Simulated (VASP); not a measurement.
# YbP: magnetic orders

Wanted: the lowest of several collinear orders of YbP. The start is a cell from a database of measured crystal structures.

Program: VASP 6.6.1. Level of theory: PBE, DFT+U (Yb f 6 eV), spin-polarised, from parallel moments; plane waves and PAW (Yb, P), in the first sound run; inputs show where later runs differ. Results are calculated unless marked as measured.

## Step 1: Set-up

Symmetry: Fm-3m, No. 225, cubic system. Conventional cell: a = 5.551 Å, b = 5.551 Å, c = 5.551 Å, α = 90.00°, β = 90.00°, γ = 90.00°. Nearest to Yb lie 6 P at 2.78 Å. P has 6 Yb at 2.78 Å nearest. Farther neighbours are not listed.

Coordinates:

```
Yb P
1.0
     0.00000    2.77575    2.77575
     2.77575    0.00000    2.77575
     2.77575    2.77575    0.00000
Yb P
1 1
Direct
  0.50000 0.50000 0.50000
  0.00000 0.00000 0.00000
```

## Step 2: Magnetic order, 2 atoms, start order ferro

Each run starts from other signs of the moments at the same geometry and cutoff; gentle mixing helps it keep them. Any wave vector in a name is a fraction of the reciprocal vectors of the first cell as typed.

INCAR

```
SYSTEM = YbP
PREC = Accurate
ENCUT = 420
EDIFF = 1E-06
NELM = 150
ISMEAR = -1
SIGMA = 0.1
LREAL = .FALSE.
ALGO = Normal
GGA = PE
NBANDS = 22
ISPIN = 2
MAGMOM = 1 0
LDAU = .TRUE.
LDAUTYPE = 2
LDAUL = 3 -1
LDAUU = 6 0
LDAUJ = 0 0
LDAUPRINT = 1
LASPH = .TRUE.
LMAXMIX = 6
AMIX = 0.2
BMIX = 1E-04
AMIX_MAG = 0.8
BMIX_MAG = 1E-04
LORBIT = 11
LWAVE = .FALSE.
LCHARG = .TRUE.
KPAR = 4
```

POSCAR

```
YbP
1.0
    0.0000000000      2.7757500000      2.7757500000
    2.7757500000      0.0000000000      2.7757500000
    2.7757500000      2.7757500000      0.0000000000
Yb P
1 1
Direct
    0.5000000000      0.5000000000      0.5000000000
    0.0000000000      0.0000000000      0.0000000000
```

KPOINTS

```
Automatic mesh
0
Gamma
14 14 14
0 0 0
```

PAW data sets: Yb and P (PBE family, release 64).

Command:

```bash
> mpirun -np 4 vasp_std
```

What it wrote:

```text
[banner, memory and clock lines left out]
running    4 mpi-ranks, on    1 nodes
 distrk:  each k-point on    1 cores,    4 groups
 distr:  one band on    1 cores,    1 groups

 POSCAR found type information on POSCAR YbP
 POSCAR found :  2 types and       2 ions
 LDA part: xc-table for (Slater+PW92), standard interpolation
 POSCAR, INCAR and KPOINTS ok, starting setup
 FFT: planning ... GRIDC
 FFT: planning ... GRID_SOFT
 FFT: planning ... GRID
 WAVECAR not read
 entering main loop
       N       E                     dE             d eps       ncg     rms          rms(c)
DAV:   1     0.144892047736E+03    0.14489E+03   -0.91011E+03 13006   0.709E+03
DAV:   2     0.117655918780E+02   -0.13313E+03   -0.12734E+03 11950   0.743E+02
DAV:   3    -0.622696529815E+01   -0.17993E+02   -0.17612E+02 12682   0.113E+02
DAV:   4    -0.967424264383E+01   -0.34473E+01   -0.34232E+01 17422   0.381E+01
DAV:   5    -0.995983448929E+01   -0.28559E+00   -0.28469E+00 14232   0.119E+01    0.306E+01
DAV:   6    -0.997258347763E+01   -0.12749E-01   -0.35351E-01 17400   0.148E+01    0.237E+01
DAV:   7    -0.102116667835E+02   -0.23908E+00   -0.15596E+00 12040   0.720E+01    0.158E+01
DAV:   8    -0.992319390131E+01    0.28847E+00   -0.74397E-01 14392   0.486E+01    0.722E+00
DAV:   9    -0.995528934034E+01   -0.32095E-01   -0.11505E-01 15786   0.120E+01    0.255E+00
DAV:  10    -0.995277918108E+01    0.25102E-02   -0.35056E-02 17112   0.919E+00    0.111E+00
DAV:  11    -0.995319866529E+01   -0.41948E-03   -0.14013E-02 16316   0.409E+00    0.771E-01
DAV:  12    -0.995357571169E+01   -0.37705E-03   -0.25452E-03 17938   0.186E+00    0.527E-01
DAV:  13    -0.995367941464E+01   -0.10370E-03   -0.45144E-04 17972   0.104E+00    0.365E-01
DAV:  14    -0.995374831673E+01   -0.68902E-04   -0.39776E-04 15474   0.168E+00    0.149E-01
DAV:  15    -0.995377002998E+01   -0.21713E-04   -0.17867E-04 17910   0.721E-01    0.356E-02
DAV:  16    -0.995377839639E+01   -0.83664E-05   -0.82023E-05 15114   0.102E-01    0.302E-02
DAV:  17    -0.995377858482E+01   -0.18842E-06   -0.59047E-06 10866   0.135E-01
   1 F= -.99537786E+01 E0= -.99187368E+01  d E =-.700835E-01  mag=     0.0009
```

Elapsed: 61 s, on 4 MPI ranks of Intel Xeon Platinum 8259CL at 2.50GHz (Skylake/Cascade Lake), shared host; peak memory 1.1 GiB; 4 min of CPU time.

The logs omit lines about the potential files and the build; timing stands in the text.

Parts of OUTCAR (step 2):

```text
ion  position               nearest neighbor table
   1  0.500  0.500  0.500-   2 2.78   2 2.78   2 2.78   2 2.78   2 2.78   2 2.78
   2  0.000  0.000  0.000-   1 2.78   1 2.78   1 2.78   1 2.78   1 2.78   1 2.78

  LATTYP: Found a face centered cubic cell.
 ALAT       =     5.5515000000

 Subroutine GETGRP returns: Found 48 space group operations
 (whereof 48 operations were pure point group operations)

The static configuration has the point symmetry O_h .

 Found    104 irreducible k-points:

   k-points           NKPTS =    104   k-points in BZ     NKDIM =    104   number of bands    NBANDS=     22

   dimension x,y,z NGX =    28 NGY =   28 NGZ =   28
   dimension x,y,z NGXF=    56 NGYF=   56 NGZF=   56

   ENCUT  =  420.0 eV  30.87 Ry    5.56 a.u.   6.56  6.56  6.56*2*pi/ulx,y,z

   NELECT =      29.0000    total number of electrons

 k-points in reciprocal lattice and weights: Automatic mesh
   0.00000000  0.00000000  0.00000000       0.000
   0.07142857  0.00000000  0.00000000       0.003
   0.14285714  0.00000000  0.00000000       0.003
   0.21428571  0.00000000  0.00000000       0.003
   0.28571429  0.00000000  0.00000000       0.003
   0.35714286  0.00000000  0.00000000       0.003
   0.42857143  0.00000000  0.00000000       0.003
   0.50000000  0.00000000  0.00000000       0.001
   0.07142857  0.07142857  0.00000000       0.002
[...]
-0.28571429  0.42857143  0.21428571       0.009
  -0.28571429  0.50000000  0.21428571       0.004

atom =   1  type =  1  l = 3

 onsite density matrix

spin component  1

  0.9674 -0.0000 -0.0123 -0.0000 -0.0000  0.0000 -0.0000
 -0.0000  0.9905 -0.0000 -0.0000  0.0000  0.0000  0.0000
 -0.0123 -0.0000  0.9737  0.0000 -0.0000 -0.0000  0.0000
 -0.0000 -0.0000  0.0000  0.9579 -0.0000  0.0000  0.0000
 -0.0000  0.0000 -0.0000 -0.0000  0.9737 -0.0000  0.0123
  0.0000  0.0000 -0.0000  0.0000 -0.0000  0.9833  0.0000
 -0.0000  0.0000  0.0000  0.0000  0.0123  0.0000  0.9674

spin component  2

  0.9671 -0.0000 -0.0124 -0.0000 -0.0000  0.0000 -0.0000
 -0.0000  0.9904 -0.0000 -0.0000  0.0000  0.0000  0.0000
 -0.0124 -0.0000  0.9735  0.0000 -0.0000 -0.0000  0.0000
 -0.0000 -0.0000  0.0000  0.9575 -0.0000  0.0000  0.0000
 -0.0000  0.0000 -0.0000 -0.0000  0.9735 -0.0000  0.0124
  0.0000  0.0000 -0.0000  0.0000 -0.0000  0.9831  0.0000
 -0.0000  0.0000  0.0000  0.0000  0.0124  0.0000  0.9671

 occupancies and eigenvectors

  o =  0.9575  v =  0.0000  0.0000  0.0000  0.0000  0.0000  0.0000  0.0000  0.0006 -0.0000  0.0004  0.7304 -0.4183 -0.0000  0.5400      0.0000  0.0000  0.0000  0.0000  0.0000  0.0000  0.0000  0.0000  0.0000  0.0000  0.0000  0.0000  0.0000  0.0000
  o =  0.9575  v =  0.0000  0.0000  0.0000  0.0000  0.0000  0.0000  0.0000 -0.0298  0.0000 -0.0231 -0.6825 -0.4470 -0.0000  0.5770      0.0000  0.0000  0.0000  0.0000  0.0000  0.0000  0.0000  0.0000  0.0000  0.0000  0.0000  0.0000  0.0000  0.0000
  o =  0.9575  v =  0.0000  0.0000  0.0000  0.0000  0.0000  0.0000  0.0000  0.7900 -0.0000  0.6119 -0.0263 -0.0166 -0.0000  0.0214      0.0000  0.0000  0.0000  0.0000  0.0000  0.0000  0.0000  0.0000  0.0000  0.0000  0.0000  0.0000  0.0000  0.0000
  o =  0.9579  v =  0.0022 -0.0000  0.0017  0.9482  0.1946 -0.0000 -0.2512  0.0000  0.0000  0.0000  0.0000  0.0000  0.0000  0.0000      0.0000  0.0000  0.0000  0.0000  0.0000  0.0000  0.0000  0.0000  0.0000  0.0000  0.0000  0.0000  0.0000  0.0000
  o =  0.9579  v =  0.7906  0.0000  0.6124 -0.0042  0.0023 -0.0000 -0.0029  0.0000  0.0000  0.0000  0.0000  0.0000  0.0000  0.0000      0.0000  0.0000  0.0000  0.0000  0.0000  0.0000  0.0000  0.0000  0.0000  0.0000  0.0000  0.0000  0.0000  0.0000
  o =  0.9579  v =  0.0039 -0.0000  0.0030  0.3177 -0.5806 -0.0000  0.7496  0.0000  0.0000  0.0000  0.0000  0.0000  0.0000  0.0000      0.0000  0.0000  0.0000  0.0000  0.0000  0.0000  0.0000  0.0000  0.0000  0.0000  0.0000  0.0000  0.0000  0.0000
  o =  0.9831  v =  0.0000  0.0000  0.0000  0.0000  0.0000  0.0000  0.0000  0.0002 -0.0000 -0.0003  0.0000  0.7863 -0.1043  0.6090      0.0000  0.0000  0.0000  0.0000  0.0000  0.0000  0.0000  0.0000  0.0000  0.0000  0.0000  0.0000  0.0000  0.0000
  o =  0.9831  v =  0.0000  0.0000  0.0000  0.0000  0.0000  0.0000  0.0000  0.6124  0.0000 -0.7906  0.0000 -0.0000  0.0035 -0.0000      0.0000  0.0000  0.0000  0.0000  0.0000  0.0000  0.0000  0.0000  0.0000  0.0000  0.0000  0.0000  0.0000  0.0000
  o =  0.9831  v =  0.0000  0.0000  0.0000  0.0000  0.0000  0.0000  0.0000 -0.0021 -0.0000  0.0028  0.0000  0.0824  0.9945  0.0638      0.0000  0.0000  0.0000  0.0000  0.0000  0.0000  0.0000  0.0000  0.0000  0.0000  0.0000  0.0000  0.0000  0.0000
  o =  0.9833  v =  0.6124 -0.0000 -0.7906 -0.0000  0.0002 -0.0008  0.0002  0.0000  0.0000  0.0000  0.0000  0.0000  0.0000  0.0000      0.0000  0.0000  0.0000  0.0000  0.0000  0.0000  0.0000  0.0000  0.0000  0.0000  0.0000  0.0000  0.0000  0.0000
  o =  0.9833  v =  0.0000 -0.0000 -0.0000 -0.0000  0.7322  0.3771  0.5672  0.0000  0.0000  0.0000  0.0000  0.0000  0.0000  0.0000      0.0000  0.0000  0.0000  0.0000  0.0000  0.0000  0.0000  0.0000  0.0000  0.0000  0.0000  0.0000  0.0000  0.0000
  o =  0.9833  v = -0.0005 -0.0000  0.0006 -0.0000  0.2982 -0.9262  0.2309  0.0000  0.0000  0.0000  0.0000  0.0000  0.0000  0.0000      0.0000  0.0000  0.0000  0.0000  0.0000  0.0000  0.0000  0.0000  0.0000  0.0000  0.0000  0.0000  0.0000  0.0000
  o =  0.9904  v =  0.0000  0.0000  0.0000  0.0000  0.0000  0.0000  0.0000  0.0000 -1.0000 -0.0000 -0.0000 -0.0000 -0.0000  0.0000      0.0000  0.0000  0.0000  0.0000  0.0000  0.0000  0.0000  0.0000  0.0000  0.0000  0.0000  0.0000  0.0000  0.0000
  o =  0.9905  v =  0.0000  1.0000 -0.0000  0.0000  0.0000 -0.0000  0.0000  0.0000  0.0000  0.0000  0.0000  0.0000  0.0000  0.0000      0.0000  0.0000  0.0000  0.0000  0.0000  0.0000  0.0000  0.0000  0.0000  0.0000  0.0000  0.0000  0.0000  0.0000

 average (electrostatic) potential at core
       1 -31.8405       2 -84.0205

 E-fermi :   2.9685

 spin component 1
 k-point     1 :       0.0000    0.0000    0.0000
  band No.  band energies     occupation
    ...
      8       1.8549      0.99999
      9       2.0092      0.99993
     10       2.1108      0.99981
     11       2.1108      0.99981
     12       2.1108      0.99981
     13       4.5006      0.00000
     14       4.5006      0.00000
     15       4.5006      0.00000
     16       6.3387      0.00000
     17       6.3387      0.00000
    ...

 k-point     2 :       0.0714    0.0000    0.0000
  band No.  band energies     occupation
    ...
      8       1.8559      0.99999
      9       2.0109      0.99993
     10       2.1061      0.99982
     11       2.1061      0.99982
     12       2.1109      0.99981
     13       4.0726      0.00002
     14       4.2630      0.00000
     15       4.2630      0.00000
     16       6.4760      0.00000
     17       6.4760      0.00000
    ...

 k-point     3 :       0.1429    0.0000    0.0000
  band No.  band energies     occupation
    ...
      8       1.8590      0.99998
      9       2.0161      0.99993
     10       2.0937      0.99984
     11       2.0937      0.99984
     12       2.1114      0.99981
     13       3.2815      0.04188
     14       3.7752      0.00031
     15       3.7752      0.00031
     16       6.6486      0.00000
     17       6.8015      0.00000
    ...

 k-point     4 :       0.2143    0.0000    0.0000
  band No.  band energies     occupation
    ...
      9       2.0241      0.99992
     10       2.0770      0.99987
     11       2.0770      0.99987
     12       2.1121      0.99981
     13       2.6557      0.95805
     14       3.2721      0.04582
     15       3.2721      0.04582
     16       6.7994      0.00000
     17       7.2789      0.00000
     18       7.2789      0.00000
    ...

 k-point     5 :       0.2857    0.0000    0.0000
  band No.  band energies     occupation
    ...
     11       2.0601      0.99989
     12       2.1128      0.99981
     13       2.3672      0.99756
     14       2.8390      0.78500
     15       2.8390      0.78500
     16       7.0345      0.00000
     17       7.9063      0.00000
     18       7.9063      0.00000
     19      10.5424      0.00000
     20      10.5424      0.00000
    ...

 k-point     6 :       0.3571    0.0000    0.0000
  band No.  band energies     occupation
    ...
     11       2.0460      0.99990
     12       2.1134      0.99981
     13       2.2549      0.99921
     14       2.5045      0.99044
     15       2.5045      0.99044
     16       7.3988      0.00000
     17       8.6643      0.00000
     18       8.6643      0.00000
     19      11.0400      0.00000
     20      11.5791      0.00000
    ...

  Total        1.2245527      1.2245527      1.2245527      0.0000000      0.0000000     -0.0000000
  in kB       45.8687620     45.8687620     45.8687620      0.0000000      0.0000000     -0.0000000
  external PRESSURE =      45.8687620 kB  Pullay stress =       0.0000000 kB

  energy-cutoff  :      420.00
  volume of cell :       42.77
      direct lattice vectors                 reciprocal lattice vectors
     0.000000000  2.775750000  2.775750000    -0.180131496  0.180131496  0.180131496
     2.775750000  0.000000000  2.775750000     0.180131496 -0.180131496  0.180131496
     2.775750000  2.775750000  0.000000000     0.180131496  0.180131496 -0.180131496

 POSITION                                       TOTAL-FORCE (eV/Angst)
 -----------------------------------------------------------------------------------
      2.77575      2.77575      2.77575        -0.000000      0.000000     -0.000000
      0.00000      0.00000      0.00000         0.000000     -0.000000      0.000000
 -----------------------------------------------------------------------------------
    total drift:                                0.000000      0.000000      0.000000

  FREE ENERGIE OF THE ION-ELECTRON SYSTEM (eV)
  ---------------------------------------------------
  free  energy   TOTEN  =        -9.9537785848 eV

  energy  without entropy=       -9.8836950480  energy(sigma->0) =       -9.91873682

 total charge
# of ion       s       p       d       f       tot
--------------------------------------------------
    1        2.134   6.089   0.471  13.616  22.309
    2        1.051   1.510   0.000   0.000   2.562
--------------------------------------------------
tot          3.185   7.599   0.471  13.616  24.870

 magnetization (x)
# of ion       s       p       d       f       tot
--------------------------------------------------
    1        0.000   0.000   0.000   0.001   0.001
    2        0.000   0.000   0.000   0.000   0.000
--------------------------------------------------
tot          0.000   0.000   0.000   0.001   0.001

[... 6 further parts left out ...]
```

DFT+U on an f shell has many metastable occupations, and no search among them was made.

This step gave:

```yaml
electronic_cycles: 17
electrons: 29
free_energy_toten: -9.954 eV
energy_at_zero_smearing: -9.919 eV
fermi_energy: 2.969 eV
moment_of_the_cell_from_the_last_line_of_the_log: 0 μB
metallic: yes
```

Spin moment in the PAW sphere by atom:

| atom | spin moment in the PAW sphere (μB) |
| --- | --- |
| Yb1 | 0.0010 |
| P2 | 0.0000 |

Valence density in the ac plane of the conventional cell at fractional y = 0.000, with atoms of Yb and P within 0.2 Å of it. It is the smooth field of the valence electrons, not physical close to the nuclei.

Ten steps, logarithmic in the rise over the least value, from '0' (0 e/Å³) to '9' (21 e/Å³), each cell a mean:
```
233225899632232
332223677422233
222112233211222
221111222111122
321112222211123
753122333321246
984223322322379
985223302322379
874223333322268
542122333221235
221112222211122
221111222111122
332112454311223
333224788522233
033225899732232
```
Columns run along a (5.6 Å), rows up along c (5.6 Å), edges of the conventional cell, whose origin can differ from the input's. Atoms in or near the plane, at fractional coordinates: Yb at (0.50, 0.00), Yb at (0.00, 0.50), P at (0.00, 0.00), P at (0.50, 0.50).

The largest moment at the end is 0.00 μB, and the moments of the cell sum to 0.00 μB.

(Part 1 of 3 ends here.)

[Lines on the potential files, build, host, timing and source positions are cut from VASP's logs without a mark.]

[Logs are printed without paths, hosts, clocks, repeated set-up lines and the standing remarks that a program may print on its own settings, such as how far it seeks lower states.]

[Hosts, paths, dates, database ids (printed as entryN), source tags and the programs' standing remarks are cut or masked in the printed files.]

[Runs that stopped without an error message from VASP are left out.]

[In band tables of VASP the shares of atoms and orbitals are scaled to a sum of 1 inside the atoms' spheres.]
